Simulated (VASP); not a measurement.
# CdS (Hawleyite) (F-43m) in VASP: single point with LDA

Aim: the single point of CdS (Hawleyite) with LDA.

Program: VASP 6.6.1. These are calculated values, not measurements. Logs are shortened: lines on timing, memory, paths and dates and some standing lists are left out, and cuts for length are marked.

### 1 The structure

It takes space group F-43m (No. 216, cubic). The conventional cell has a = 5.833 Å, b = 5.833 Å, c = 5.833 Å, α = 90.00°, β = 90.00°, γ = 90.00°. Cd (site symmetry -43m) is surrounded by 4 S at 2.53 Å. Around S (site symmetry -43m) lie 4 Cd at 2.53 Å.

### 2 Single point, LDA, non-collinear spin, zero start, spin-orbit coupling

Contents of INCAR:

```
PREC     = Accurate       # precision mode
ENCUT    = 520            # plane-wave cutoff, eV
EDIFF    = 1E-7           # SCF threshold, eV
ISMEAR   = -1             # smearing method
SIGMA    = 0.05           # smearing width, eV
LREAL    = F              # projectors in reciprocal space
LASPH    = T              # aspherical terms in the spheres
NELM     = 150            # most SCF steps
ALGO     = Normal         # electronic algorithm
ISIF     = 2              # what is computed and relaxed
LWAVE    = F              # write WAVECAR
LCHARG   = F              # write CHGCAR
MAGMOM   = 0 0 0 0 0 0    # initial moments
LORBIT   = 11             # projections on sites
LSORBIT  = T              # spin-orbit coupling
GGA_COMPAT= F            
LORBMOM  = T            
NBANDS   = 30             # bands
```

Contents of KPOINTS:

```
regular mesh
0
Gamma
  6 6 6
```

Contents of POSCAR:

```
CdS
1.0
    0.0000000000      2.9165000000      2.9165000000
    2.9165000000      0.0000000000      2.9165000000
    2.9165000000      2.9165000000      0.0000000000
Cd S
1 1
Direct
    0.0000000000      0.0000000000      0.0000000000
    0.2500000000      0.2500000000      0.2500000000
```

Potentials or basis: VASP PAW LDA potentials, release 64 (Cd, S).

The run is started by

```console
cat potpaw_LDA.64/Cd/POTCAR potpaw_LDA.64/S/POTCAR > POTCAR
mpirun -np 1 vasp_ncl > vasp.out
```

OUTCAR:

```text
PREC = Accurate
   ENCUT = 520
   EDIFF = 1E-7
   ISMEAR = -1
   LREAL = F
   LASPH = T
   NELM = 150
   ISIF = 2
   LORBIT = 11
   LSORBIT = T

 ion  position               nearest neighbor table
   1  0.000  0.000  0.000-   2 2.53   2 2.53   2 2.53   2 2.53
   2  0.250  0.250  0.250-   1 2.53   1 2.53   1 2.53   1 2.53

  LATTYP: Found a face centered cubic cell.
 ALAT       =     5.8330000000

  Lattice vectors:

 A1 = (   0.0000000000,   2.9165000000,   2.9165000000)
 A2 = (   2.9165000000,   0.0000000000,   2.9165000000)
 A3 = (   2.9165000000,   2.9165000000,   0.0000000000)

Analysis of symmetry for initial positions (statically):
=====================================================================
 Subroutine PRICEL returns:
 Original cell was already a primitive cell.

 Routine SETGRP: Setting up the symmetry group for a
 face centered cubic supercell.

 Subroutine GETGRP returns: Found 24 space group operations
 (whereof 24 operations were pure point group operations)
 out of a pool of 48 trial point group operations.

The static configuration has the point symmetry T_d .

Analysis of symmetry for dynamics (positions and initial velocities):
=====================================================================
 Subroutine PRICEL returns:
 Original cell was already a primitive cell.

 Routine SETGRP: Setting up the symmetry group for a
 face centered cubic supercell.

 Subroutine GETGRP returns: Found 24 space group operations
 (whereof 24 operations were pure point group operations)
 out of a pool of 48 trial point group operations.

The dynamic configuration has the point symmetry T_d .

Analysis of structural, dynamic, and magnetic symmetry:
=====================================================================
 Subroutine PRICEL returns:
 Original cell was already a primitive cell.

 Routine SETGRP: Setting up the symmetry group for a
 face centered cubic supercell.

 Subroutine GETGRP returns: Found 24 space group operations
 (whereof 24 operations were pure point group operations)
 out of a pool of 48 trial point group operations.

The overall configuration has the point symmetry T_d .

 Subroutine INISYM returns: Found 24 space group operations
 (whereof 24 operations are pure point group operations),
 and found     1 'primitive' translations

----------------------------------------------------------------------------------------
[... 899 lines left out ...]
      1.45825      1.45825      1.45825        -0.000000     -0.000000     -0.000000
 -----------------------------------------------------------------------------------
    total drift:                                0.000000      0.000000      0.000000

  FREE ENERGIE OF THE ION-ELECTRON SYSTEM (eV)
  ---------------------------------------------------
  free  energy   TOTEN  =        -7.4260583741 eV

  energy  without entropy=       -7.4260560092  energy(sigma->0) =       -7.42605719

 orbital moment (x)

 # of ion     p       d       tot
 ----------------------------------------
  1        -0.000   0.000   0.000
  2        -0.000   0.000  -0.000
 ----------------------------------------
           -0.000   0.000   0.000

 orbital moment (y)

 # of ion     p       d       tot
 ----------------------------------------
  1        -0.000   0.000   0.000
  2        -0.000   0.000  -0.000
 ----------------------------------------
           -0.000   0.000   0.000

 orbital moment (z)

 # of ion     p       d       tot
 ----------------------------------------
  1         0.000   0.000   0.000
  2         0.000   0.000   0.000
 ----------------------------------------
            0.000   0.000   0.000

 Spin-Orbit-Coupling matrix elements

 Ion:    1  E_soc:     -0.0601104
 l=   1
     0.0000000    -0.0026788    -0.0026788
    -0.0026788     0.0000000    -0.0026788
    -0.0026788    -0.0026788     0.0000000
 l=   2
     0.0000000    -0.0014983     0.0000000    -0.0014983    -0.0058414
    -0.0014983     0.0000000    -0.0043810    -0.0014983    -0.0014603
     0.0000000    -0.0043810     0.0000000    -0.0043810     0.0000000
    -0.0014983    -0.0014983    -0.0043810     0.0000000    -0.0014603
    -0.0058414    -0.0014603     0.0000000    -0.0014603     0.0000000
 l=   3
     0.0000000     0.0000000     0.0000000     0.0000000     0.0000000     0.0000000     0.0000000
     0.0000000     0.0000000     0.0000000     0.0000000     0.0000000     0.0000000     0.0000000
     0.0000000     0.0000000     0.0000000     0.0000000     0.0000000     0.0000000     0.0000000
     0.0000000     0.0000000     0.0000000     0.0000000     0.0000000     0.0000000     0.0000000
     0.0000000     0.0000000     0.0000000     0.0000000     0.0000000     0.0000000     0.0000000
     0.0000000     0.0000000     0.0000000     0.0000000     0.0000000     0.0000000     0.0000000
     0.0000000     0.0000000     0.0000000     0.0000000     0.0000000     0.0000000     0.0000000

 Ion:    2  E_soc:     -0.0022623
 l=   1
     0.0000000    -0.0003771    -0.0003771
    -0.0003771     0.0000000    -0.0003771
    -0.0003771    -0.0003771     0.0000000
 l=   2
     0.0000000     0.0000000     0.0000000     0.0000000     0.0000000
     0.0000000     0.0000000     0.0000000     0.0000000     0.0000000
     0.0000000     0.0000000     0.0000000     0.0000000     0.0000000
     0.0000000     0.0000000     0.0000000     0.0000000     0.0000000
     0.0000000     0.0000000     0.0000000     0.0000000     0.0000000
 l=   3
     0.0000000     0.0000000     0.0000000     0.0000000     0.0000000     0.0000000     0.0000000
     0.0000000     0.0000000     0.0000000     0.0000000     0.0000000     0.0000000     0.0000000
     0.0000000     0.0000000     0.0000000     0.0000000     0.0000000     0.0000000     0.0000000
     0.0000000     0.0000000     0.0000000     0.0000000     0.0000000     0.0000000     0.0000000
     0.0000000     0.0000000     0.0000000     0.0000000     0.0000000     0.0000000     0.0000000
     0.0000000     0.0000000     0.0000000     0.0000000     0.0000000     0.0000000     0.0000000
     0.0000000     0.0000000     0.0000000     0.0000000     0.0000000     0.0000000     0.0000000

 total charge

# of ion       s       p       d       tot
------------------------------------------
    1        0.441   0.335   9.553  10.329
    2        1.323   2.375   0.000   3.698
--------------------------------------------------
tot          1.764   2.710   9.553  14.027

 magnetization (x)

# of ion       s       p       d       tot
------------------------------------------
    1        0.000   0.000  -0.000  -0.000
    2        0.000   0.000   0.000   0.000
--------------------------------------------------
tot          0.000   0.000  -0.000   0.000

 magnetization (y)

# of ion       s       p       d       tot
------------------------------------------
    1        0.000  -0.000   0.000  -0.000
    2        0.000  -0.000   0.000  -0.000
--------------------------------------------------
tot          0.000  -0.000   0.000  -0.000

 magnetization (z)

# of ion       s       p       d       tot
------------------------------------------
    1        0.000  -0.000   0.000   0.000
    2        0.000  -0.000   0.000  -0.000
--------------------------------------------------
tot          0.000  -0.000   0.000  -0.000
```

OSZICAR:

```text
N       E                     dE             d eps       ncg     rms          rms(c)
DAV:   1     0.127496884761E+03    0.12750E+03   -0.85989E+03  1328   0.110E+03
DAV:   2    -0.920891768904E+00   -0.12842E+03   -0.12216E+03  1454   0.292E+02
DAV:   3    -0.787613153281E+01   -0.69552E+01   -0.69023E+01  1548   0.696E+01
DAV:   4    -0.794136875387E+01   -0.65237E-01   -0.65205E-01  1458   0.654E+00
DAV:   5    -0.794232895715E+01   -0.96020E-03   -0.96017E-03  1638   0.773E-01    0.823E+00
DAV:   6    -0.745234989720E+01    0.48998E+00   -0.66950E-01  1762   0.125E+01    0.638E+00
DAV:   7    -0.743254815249E+01    0.19802E-01   -0.23158E-01  1512   0.355E+00    0.312E+00
DAV:   8    -0.742723331720E+01    0.53148E-02   -0.28909E-02  1488   0.218E+00    0.396E-01
DAV:   9    -0.742603016680E+01    0.12032E-02   -0.34420E-03  1606   0.991E-01    0.200E-01
DAV:  10    -0.742607539066E+01   -0.45224E-04   -0.53334E-04  1554   0.184E-01    0.671E-02
DAV:  11    -0.742606303649E+01    0.12354E-04   -0.17747E-04  1694   0.183E-01    0.426E-02
DAV:  12    -0.742605815790E+01    0.48786E-05   -0.28636E-05  1504   0.710E-02    0.805E-03
DAV:  13    -0.742605832701E+01   -0.16911E-06   -0.24121E-06  1512   0.116E-02    0.640E-03
DAV:  14    -0.742605837405E+01   -0.47044E-07   -0.28097E-08  1110   0.152E-03
   1 F= -.74260584E+01 E0= -.74260572E+01  d E =-.236482E-05  mag=     0.0000    -0.0000    -0.0000
```

Wall time 32 s (1 thread of Intel Xeon 6975P-C (Granite Rapids), shared host); peak memory 0.26 GiB.

Results:

```yaml
Free_energy: -7.4261 eV
Pressure: -2.0 GPa
Net_moment: 0.00 μB per cell
Valence_electrons_inside_the_program's_atomic_spheres: Cd 10.33; S 3.70
```

Moments on the atoms (μB; x, y, z):
```
Cd  0.00 0.00 0.00
S   0.00 0.00 0.00
```
